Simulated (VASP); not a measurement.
# Al2Pt: energy above the fitted minimum against volume, fitted and tested on a withheld row

The database entry behind the starting cell differs from later determinations by our own check (0.1 to 0.3 % short, probably kX units), so it need not match the best structure at ambient conditions.

System: Al2Pt, 1 Pt and 2 Al in the cell, space group Fm-3m. From the study “Al2Pt: structure and properties in VASP”.

Method: Birch-Murnaghan fit, revPBE; plane waves and PAW (VASP 6.6.1). Spin-orbit coupling is left out, and with elements this heavy it would split and shift bands near the Fermi level. The k-sampling is coarse for a metal, so the Fermi level, pressures and the shape of the cell carry errors. Modes at Γ alone can't show that the crystal is stable at other wave vectors. No search among competing phases was made, and a listed structure need not be the one stable at ambient conditions. All values are for a static lattice at zero temperature.

Results; the value marked ? is withheld:

```tsv
volume (Å³/atom)	energy above the fitted minimum (eV/atom)
16.655	0.02837
17.009	0.01222
17.364	0.00300
17.718	0.00000
18.073	?
18.427	0.01012
18.781	0.02214
```

**Question.** Fit the rows given and predict the energy above the fitted minimum at volume = 18.073 Å³/atom.

**Law.** Energy against volume follows the Birch–Murnaghan form, which is a polynomial in the Eulerian strain: third order, a cubic in t = (V/17.718)^(−2/3) − 1. In symbols, E = c0 + c1 t + c2 t² + c3 t³, with energy above the fitted minimum in eV/atom.

**Fit.** Least squares on 6 rows gives c0 = -1.4485e-6, c1 = 0.0088005, c2 = 15.6292 and c3 = 3.81142.

```tsv
volume (Å³/atom)	t	computed	fit	computed − fit
16.655	0.04211	0.02837	0.028368	0.000002
17.009	0.0276	0.01222	0.012227	-0.000007
17.364	0.013546	0.00300	0.002995	0.000005
17.718	0	0.00000	-0.000001	0.000001
18.427	-0.025818	0.01012	0.010124	-0.000004
18.781	-0.038098	0.02214	0.022138	0.000002
```

The slope vanishes at t = -2.82e-4, so the minimum lies at V = 17.718 × (1 + t)^(−3/2) = 17.73 Å³/atom. There B = V d²E/dV² = (4/9)(1 + t)² (d²E/dt²) / V = 125 GPa.

**Prediction.** At volume = 18.073 Å³/atom, t = -0.013138, so the law predicts 0.002572 eV/atom. The computed value is 0.00257 eV/atom, within one unit of its last digit of the prediction. The row lies between fitted rows, so this is an interpolation. The miss is of the size of the rounding of the printed values.

Measured cost of this study's runs, whether or not they are used above (VASP, revPBE, Al2Pt, 3 atoms, cutoff 400 eV), all on 1 MPI rank of Intel Xeon Platinum 8488C (Sapphire Rapids), shared host:

| run | k-mesh | runs | wall time |
| --- | --- | --- | --- |
| cell relaxation | 7×7×7 | 2 | 12 to 20 s each |
| SCF | 7×7×7 | 15 | 15 to 19 s each |
| SCF and bands | 7×7×7 | 1 | 72 s |
| SCF and DOS | 10×10×10 | 1 | 31 s |
| DFPT phonons | 11×11×11 | 1 | 4.4 min |

[Lines on the potential files, build, host, timing and source positions are cut from VASP's logs without a mark.]

[Logs are printed without paths, hosts, clocks, repeated set-up lines and the standing remarks that a program may print on its own settings, such as how far it seeks lower states.]

[Hosts, paths, dates, database ids (printed as entryN), source tags and the programs' standing remarks are cut or masked in the printed files.]

[A measured line is paired with the nearest computed mode of its activity, which favours agreement.]

[In band tables of VASP the shares of atoms and orbitals are scaled to a sum of 1 inside the atoms' spheres.]
